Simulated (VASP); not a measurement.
# MnAlGe (P4/nmm) in VASP: notebook

MnAlGe is run at these levels: PBEsol; tasks: single point.

Program: VASP 6.6.1. These are calculated values, not measurements. Logs are shortened: lines on timing, memory, paths and dates and some standing lists are left out, and cuts for length are marked.

**1. The cell of the first run**

The structure is tetragonal, space group P4/nmm (No. 129). The conventional cell has a = 3.675 Å, b = 3.675 Å, c = 5.623 Å, α = 90.00°, β = 90.00°, γ = 90.00°. Mn (site symmetry -4m2) has 4 Ge at 2.41 Å and 4 Al at 2.48 Å and 4 Mn at 2.60 Å within 3.2 Å. Within 3.3 Å of Al (site symmetry 4mm) lie 6 Ge at 2.40 to 3.23 Å and 4 Mn at 2.48 Å. Within 3.3 Å of Ge (site symmetry 4mm) lie 6 Al at 2.40 to 3.23 Å and 4 Mn at 2.41 Å.

**2. Single point, PBEsol, collinear spin, ferromagnetic start (12.65 Å³/atom)**

File INCAR:

```
SYSTEM = MnAlGe
ALGO     = Normal         ! electronic algorithm
EDIFF    = 1E-6           ! SCF threshold, eV
ENCUT    = 520            ! plane-wave cutoff, eV
GGA      = PS             ! functional
ISIF     = 2              ! what is computed and relaxed
ISMEAR   = 0              ! smearing method
ISPIN    = 2              ! spin polarisation
LASPH    = .True.         ! aspherical terms in the spheres
LCHARG   = .False.        ! write CHGCAR
LMAXMIX  = 4              ! l up to which the mixer works
LORBIT   = 11             ! projections on sites
LREAL    = .False.        ! projectors in reciprocal space
LWAVE    = .False.        ! write WAVECAR
MAGMOM   = 1.92 1.92 0 0 0 0 ! initial moments
NBANDS   = 43             ! bands
NELM     = 150            ! most SCF steps
PREC     = Accurate       ! precision mode
SIGMA    = 0.1            ! smearing width, eV
```

File KPOINTS:

```
k-points
0
Gamma
  10 10 6
  0 0 0
```

File POSCAR:

```
MnAlGe
1.0
    3.6745511022      0.0000000000      0.0000000000
    0.0000000000      3.6745511022      0.0000000000
    0.0000000000      0.0000000000      5.6231893076
Mn Al Ge
2 2 2
Direct
    0.0000000000      0.0000000000      0.0000000000
    0.5000000000      0.5000000000      0.0000000000
    0.5000000000      0.0000000000      0.7037971756
    0.0000000000      0.5000000000      0.2962028244
    0.5000000000      0.0000000000      0.2774002997
    0.0000000000      0.5000000000      0.7225997003
```

Potentials or basis: VASP PAW PBE potentials, release 64 (Mn_pv, Al, Ge_d).

Launch:

```sh
$ cat potpaw_PBE.64/Mn_pv/POTCAR potpaw_PBE.64/Al/POTCAR potpaw_PBE.64/Ge_d/POTCAR > POTCAR
$ mpirun -np 1 vasp_std > vasp.out
```

OUTCAR:

```text
SYSTEM = MnAlGe
   EDIFF = 1E-6
   ENCUT = 520
   GGA = PS
   ISIF = 2
   ISMEAR = 0
   ISPIN = 2
   LASPH = .True.
   LORBIT = 11
   LREAL = .False.
   NELM = 150
   PREC = Accurate

 ion  position               nearest neighbor table
   1  0.000  0.000  0.000-   5 2.41   6 2.41   6 2.41   5 2.41   4 2.48   3 2.48   3 2.48   4 2.48
                             2 2.60   2 2.60   2 2.60   2 2.60
   2  0.500  0.500  0.000-   5 2.41   6 2.41   5 2.41   6 2.41   3 2.48   3 2.48   4 2.48   4 2.48
                             1 2.60   1 2.60   1 2.60   1 2.60
   3  0.500  0.000  0.704-   5 2.40   2 2.48   1 2.48   2 2.48   1 2.48   6 2.60   6 2.60   6 2.60
                             6 2.60
   4  0.000  0.500  0.296-   6 2.40   2 2.48   1 2.48   1 2.48   2 2.48   5 2.60   5 2.60   5 2.60
                             5 2.60
   5  0.500  0.000  0.277-   3 2.40   2 2.41   1 2.41   2 2.41   1 2.41   4 2.60   4 2.60   4 2.60
                             4 2.60
   6  0.000  0.500  0.723-   4 2.40   2 2.41   1 2.41   1 2.41   2 2.41   3 2.60   3 2.60   3 2.60
                             3 2.60

  LATTYP: Found a simple tetragonal cell.
 ALAT       =     3.6745511022
 C/A-ratio  =     1.5303064650

  Lattice vectors:

 A1 = (   3.6745511022,   0.0000000000,   0.0000000000)
 A2 = (   0.0000000000,   3.6745511022,   0.0000000000)
 A3 = (   0.0000000000,   0.0000000000,   5.6231893076)

Analysis of symmetry for initial positions (statically):
=====================================================================
 Subroutine PRICEL returns:
 Original cell was already a primitive cell.

 Routine SETGRP: Setting up the symmetry group for a
 simple tetragonal supercell.

 Subroutine GETGRP returns: Found 16 space group operations
 (whereof  8 operations were pure point group operations)
 out of a pool of 16 trial point group operations.

The static configuration has the point symmetry D_2d.
 The point group associated with its full space group is D_4h.

Analysis of symmetry for dynamics (positions and initial velocities):
=====================================================================
 Subroutine PRICEL returns:
 Original cell was already a primitive cell.

 Routine SETGRP: Setting up the symmetry group for a
 simple tetragonal supercell.

 Subroutine GETGRP returns: Found 16 space group operations
 (whereof  8 operations were pure point group operations)
 out of a pool of 16 trial point group operations.

The dynamic configuration has the point symmetry D_2d.
 The point group associated with its full space group is D_4h.

Analysis of structural, dynamic, and magnetic symmetry:
=====================================================================
 Subroutine PRICEL returns:
 Original cell was already a primitive cell.

 Routine SETGRP: Setting up the symmetry group for a
 simple tetragonal supercell.

 Subroutine GETGRP returns: Found 16 space group operations
 (whereof  8 operations were pure point group operations)
 out of a pool of 16 trial point group operations.

The overall configuration has the point symmetry D_2d.
 The point group associated with its full space group is D_4h.

 Subroutine INISYM returns: Found 16 space group operations
 (whereof  8 operations are pure point group operations),
 and found     1 'primitive' translations

----------------------------------------------------------------------------------------

                                     Primitive cell

  volume of cell :      75.9261

  direct lattice vectors                    reciprocal lattice vectors
     3.674551102  0.000000000  0.000000000     0.272142085  0.000000000  0.000000000
     0.000000000  3.674551102  0.000000000     0.000000000  0.272142085  0.000000000
     0.000000000  0.000000000  5.623189308     0.000000000  0.000000000  0.177835023

  length of vectors
     3.674551102  3.674551102  5.623189308     0.272142085  0.272142085  0.177835023

  position of ions in fractional coordinates (direct lattice)
     0.000000000  0.000000000  0.000000000
     0.500000000  0.500000000  0.000000000
     0.500000000  0.000000000  0.703797176
     0.000000000  0.500000000  0.296202824
     0.500000000  0.000000000  0.277400300
     0.000000000  0.500000000  0.722599700

  ion indices of the primitive-cell ions
   primitive index   ion index
                 1           1
                 2           2
                 3           3
[... 58 lines left out ...]
   number of dos      NEDOS =    301   number of ions     NIONS =      6
   total plane-waves  NPLWV =  32928
   dimension x,y,z NGX =    28 NGY =   28 NGZ =   42
   dimension x,y,z NGXF=    56 NGYF=   56 NGZF=   84
   ions per type =               2   2   2
   NGX,Y,Z   is equivalent  to a cutoff of  12.67, 12.67, 12.42 a.u.
   NGXF,Y,Z  is equivalent  to a cutoff of  25.34, 25.34, 24.83 a.u.
 SYSTEM =  MnAlGe
   PREC   = accura    normal or accurate (medium, high low for compatibility)
   ISTART =      0    job   : 0-new  1-cont  2-samecut
   ICHARG =      2    charge: 1-file 2-atom 10-const
   ISPIN  =      2    spin polarized calculation?
   LNONCOLLINEAR =      F non collinear calculations
   LSORBIT =      F    spin-orbit coupling
   LASPH  =      T    aspherical Exc in radial PAW
   ENCUT  =  520.0 eV  38.22 Ry    6.18 a.u.   6.83  6.83 10.46*2*pi/ulx,y,z
   NELM   =    150;   NELMIN=  2; NELMDL= -5     # of ELM steps
   EDIFF  = 0.1E-05   stopping-criterion for ELM
   LREAL  =      F    real-space projection
   EDIFFG = 0.1E-04   stopping-criterion for IOM
   NSW    =      0    number of steps for IOM
   IBRION =     -1    ionic relax: 0-MD 1-quasi-New 2-CG
   NFREE  =      0    steps in history (QN), initial steepest desc. (CG)
   ISIF   =      2    stress and relaxation
   ISYM   =      2    0-nonsym 1-usesym 2-fastsym
   POTIM  = 0.5000    time-step for ionic-motion
   TEBEG  =    0.0;   TEEND  =   0.0 temperature during run
   PSTRESS=    0.0 pullay stress
   NELECT =      60.0000    total number of electrons
   NUPDOWN=      -1.0000    fix difference up-down
   EMIN   =  10.00;   EMAX   =-10.00  energy-range for DOS
   EFERMI =   0.00;   METHOD = LEGACY
   ISMEAR =     0;   SIGMA  =   0.10  broadening in eV -4-tet -1-fermi 0-gaus
   EFERMI_NEDOS =   21; number of points for ismear=-14 and -15
   IALGO  =     38    algorithm
   IMIX   =      4    mixing-type and parameters
     AMIX     =   0.40;   BMIX     =  1.00
     AMIX_MAG =   1.60;   BMIX_MAG =  1.00
  volume/ion in A,a.u.               =      12.65        85.40
  Fermi-wavevector in a.u.,A,eV,Ry     =   1.513543  2.860182 31.168403  2.290813
  Thomas-Fermi vector in A             =   2.623320
   LORBIT       =     11    0 simple, 1 ext, 2 COOP (PROOUT), +10 PAW based schemes
   GGA     = PS    functional components
   LHFCALC =     F    Hartree Fock is set to
   AEXX    =    0.0000 exact exchange contribution
   IVDW    =     0    specifies the selected vdW correction
   LEPSILON=     F    determine dielectric tensor
   LRPA    =     F    only Hartree local field effects (RPA)
 spin polarized calculation
 Gauss-broadening in eV      SIGMA  =   0.10
  energy-cutoff  :      520.00
  volume of cell :       75.93
 maximum number of plane-waves:      2068
 NGX is ok and might be reduce to    28
   NGX = 13   NGY = 13   NGZ = 21

 number of electron      60.0000032 magnetization       3.3692602

 Free energy of the ion-electron system (eV)
  ---------------------------------------------------
  ext. energy  EPLUGINS =         0.00000000
  ---------------------------------------------------
  free energy    TOTEN  =       -38.16767722 eV

  energy without entropy =      -38.15041876  energy(sigma->0) =      -38.15904799

 E-fermi :  10.3355     XC(G=0): -12.5694

 val. band max:       10.3334353933   @ k =   0.4000   0.0000   0.3333
 cond. band min:      10.3404255123   @ k =   0.4000   0.0000   0.5000
 fundamental gap:      0.0069901190
 Fermi energy:        10.3355292268

 spin component 1

 k-point     1 :       0.0000    0.0000    0.0000
  band No.  band energies     occupation
      1     -38.3965      1.00000
      2     -38.3965      1.00000
      3     -38.2157      1.00000
      4     -38.1587      1.00000
      5     -38.1587      1.00000
      6     -38.1528      1.00000
[... 1069 lines left out ...]
     41      16.8389      0.00000
     42      17.6570      0.00000

 [... further k-points ...]

 spin component 2

 k-point     1 :       0.0000    0.0000    0.0000
  band No.  band energies     occupation
      1     -36.6608      1.00000
      2     -36.6608      1.00000
      3     -36.5746      1.00000
      4     -36.5068      1.00000
      5     -36.4050      1.00000
      6     -36.4050      1.00000
[... 1069 lines left out ...]
     41      17.2092      0.00000
     42      17.9363      0.00000

 [... further k-points ...]

 [bands above 42 left out]

------------------------ aborting loop because EDIFF is reached ----------------------------------------

  FORCE on cell =-STRESS in cart. coord.  units (eV):
  Direction    XX          YY          ZZ          XY          YZ          ZX
  --------------------------------------------------------------------------------------
  -------------------------------------------------------------------------------------
  Total       10.9991527     10.9991527     11.0015533      0.0000000      0.0000000      0.0000000
  in kB      232.1018090    232.1018090    232.1524672      0.0000000      0.0000000      0.0000000
  external PRESSURE =     232.1186950 kB  Pullay stress =       0.0000000 kB

 VOLUME and BASIS-vectors are now :
 -----------------------------------------------------------------------------
  energy-cutoff  :      520.00
  volume of cell :       75.93
      direct lattice vectors                 reciprocal lattice vectors
     3.674551102  0.000000000  0.000000000     0.272142085  0.000000000  0.000000000
     0.000000000  3.674551102  0.000000000     0.000000000  0.272142085  0.000000000
     0.000000000  0.000000000  5.623189308     0.000000000  0.000000000  0.177835023

 POSITION                                       TOTAL-FORCE (eV/Angst)
 -----------------------------------------------------------------------------------
      0.00000      0.00000      0.00000        -0.000000      0.000000     -0.000000
      1.83728      1.83728      0.00000        -0.000000      0.000000     -0.000000
      1.83728      0.00000      3.95758        -0.000000      0.000000     -0.004314
      0.00000      1.83728      1.66560         0.000000     -0.000000      0.004314
      1.83728      0.00000      1.55987         0.000000      0.000000      0.014401
      0.00000      1.83728      4.06331        -0.000000      0.000000     -0.014401
 -----------------------------------------------------------------------------------
    total drift:                                0.000000      0.000000      0.000000

  FREE ENERGIE OF THE ION-ELECTRON SYSTEM (eV)
  ---------------------------------------------------
  free  energy   TOTEN  =       -38.1676772217 eV

  energy  without entropy=      -38.1504187632  energy(sigma->0) =      -38.15904799

 total charge

# of ion       s       p       d       tot
------------------------------------------
    1        0.359   6.412   5.358  12.129
    2        0.359   6.412   5.358  12.129
    3        0.423   0.432   0.000   0.854
    4        0.423   0.432   0.000   0.854
    5        1.116   1.484  10.106  12.705
    6        1.116   1.484  10.106  12.705
--------------------------------------------------
tot          3.795  16.655  30.927  51.377

 magnetization (x)

# of ion       s       p       d       tot
------------------------------------------
    1        0.010   0.027   1.623   1.660
    2        0.010   0.027   1.623   1.660
    3       -0.007  -0.001   0.000  -0.008
    4       -0.007  -0.001   0.000  -0.008
    5       -0.006  -0.042   0.013  -0.035
    6       -0.006  -0.042   0.013  -0.035
--------------------------------------------------
tot         -0.006  -0.032   3.272   3.234
```

Wall time 9.1 min (1 thread of Oxide Virtual Turin-like, shared host); peak memory 0.45 GiB.

What came out:

- Free energy: -38.1677 eV
- Pressure: 23.2 GPa
- Largest force: 0.014 eV/Å
- Net moment: 3.37 μB per cell
- Site moments: Mn +1.66; Al -0.01; Ge -0.04 μB
- Valence electrons inside the program's atomic spheres: Mn 12.13; Al 0.85; Ge 12.71

Forces on the atoms (eV/Å):
```
Mn   0.000  0.000  0.000
Mn   0.000  0.000  0.000
Al   0.000  0.000 -0.004
Al   0.000  0.000  0.004
Ge   0.000  0.000  0.014
Ge   0.000  0.000 -0.014
```

Caveat: the cell stands under pressure; the PAW data sets were made with another functional, which shifts forces and pressure a little.

**3. Single point, PBEsol, collinear spin, ferromagnetic start (13.52 Å³/atom)**

This run uses another cell than the first one, of 13.52 Å³/atom.

File INCAR:

```
PREC = Accurate
ENCUT = 520
EDIFF = 1E-6
ISMEAR = 0
SIGMA = 0.1
LREAL = False
LASPH = True
NELM = 150
ALGO = Fast
ISIF = 2
LWAVE = False
LCHARG = False
ISPIN = 2
MAGMOM = 1.92 1.92 0 0 0 0
LORBIT = 11
LMAXMIX = 4
GGA = PS
NBANDS = 43
```

File KPOINTS:

```
regular mesh
0
Gamma
  10 10 6
```

File POSCAR:

```
MnAlGe
1.0
    3.7640429039      0.0000000000      0.0000000000
    0.0000000000      3.7640429039      0.0000000000
    0.0000000000      0.0000000000      5.7243651971
Mn Al Ge
2 2 2
Direct
    0.0000000000      0.0000000000      0.0000000000
    0.5000000000      0.5000000000      0.0000000000
    0.5000000000      0.0000000000      0.7050623373
    0.0000000000      0.5000000000      0.2949376627
    0.5000000000      0.0000000000      0.2753928786
    0.0000000000      0.5000000000      0.7246071214
```

Potentials or basis: VASP PAW PBE potentials, release 64 (Mn_pv, Al, Ge_d).

Launch:

```sh
$ cat potpaw_PBE.64/Mn_pv/POTCAR potpaw_PBE.64/Al/POTCAR potpaw_PBE.64/Ge_d/POTCAR > POTCAR
$ mpirun -np 1 vasp_std > vasp.out
```

It took 15 min on 1 thread of Oxide Virtual Turin-like, shared host; peak memory 0.48 GiB.

The run converged. Its results:

* Free energy: -38.6901 eV
* Pressure: 9.8 GPa
* Largest force: 0.012 eV/Å
* Net moment: 3.44 μB per cell
* Site moments: Mn +1.72; Al -0.01; Ge -0.04 μB
* Valence electrons inside the program's atomic spheres: Mn 12.01; Al 0.82; Ge 12.60

Forces on the atoms (eV/Å):
```
Mn   0.000  0.000  0.000
Mn   0.000  0.000  0.000
Al   0.000  0.000 -0.005
Al   0.000  0.000  0.005
Ge   0.000  0.000  0.012
Ge   0.000  0.000 -0.012
```

Levels at points of the mesh, in eV from the Fermi level:
Spin up:
| k point | band 28 | band 29 | band 30 | band 31 | band 32 | band 33 | band 34 | band 35 | band 36 | band 37 |
| --- | --- | --- | --- | --- | --- | --- | --- | --- | --- | --- |
| (0.00, 0.00, 0.00) | -1.40 | -1.27 | -1.27 | -0.60 | 0.73 | 1.57 | 3.13 | 3.13 | 3.34 | 4.08 |
| (0.50, 0.00, 0.00) | -2.09 | -1.46 | -1.46 | -0.84 | -0.84 | 1.08 | 1.08 | 3.15 | 3.15 | 5.13 |
| (0.50, 0.50, 0.00) | -2.80 | -1.75 | -1.75 | -0.98 | -0.98 | 0.08 | 0.08 | 1.29 | 1.29 | 2.92 |
| (0.00, 0.00, 0.50) | -1.59 | -1.17 | -1.17 | -0.60 | 0.60 | 0.60 | 0.73 | 1.98 | 2.16 | 3.43 |
| (0.50, 0.00, 0.50) | -2.29 | -1.52 | -1.52 | 0.67 | 0.67 | 1.75 | 1.75 | 2.78 | 2.78 | 3.45 |
| (0.50, 0.50, 0.50) | -2.45 | -1.76 | -1.76 | -0.98 | -0.98 | 1.11 | 1.11 | 3.25 | 3.25 | 4.44 |
Spin down:
```tsv
k point	band 26	band 27	band 28	band 29	band 30	band 31
(0.00, 0.00, 0.00)	-1.22	-1.01	-0.97	0.41	0.41	1.58
(0.50, 0.00, 0.00)	-1.31	-1.11	-1.11	0.06	0.06	0.51
(0.50, 0.50, 0.00)	-2.95	-1.99	-1.99	0.23	0.23	0.81
(0.00, 0.00, 0.50)	-1.59	-1.59	-0.63	0.40	0.40	1.41
(0.50, 0.00, 0.50)	-1.74	-1.40	-1.40	0.05	0.05	1.22
(0.50, 0.50, 0.50)	-2.35	-1.51	-1.51	0.23	0.23	0.80
```

Caveat: the cell stands under pressure; the PAW data sets were made with another functional, which shifts forces and pressure a little.
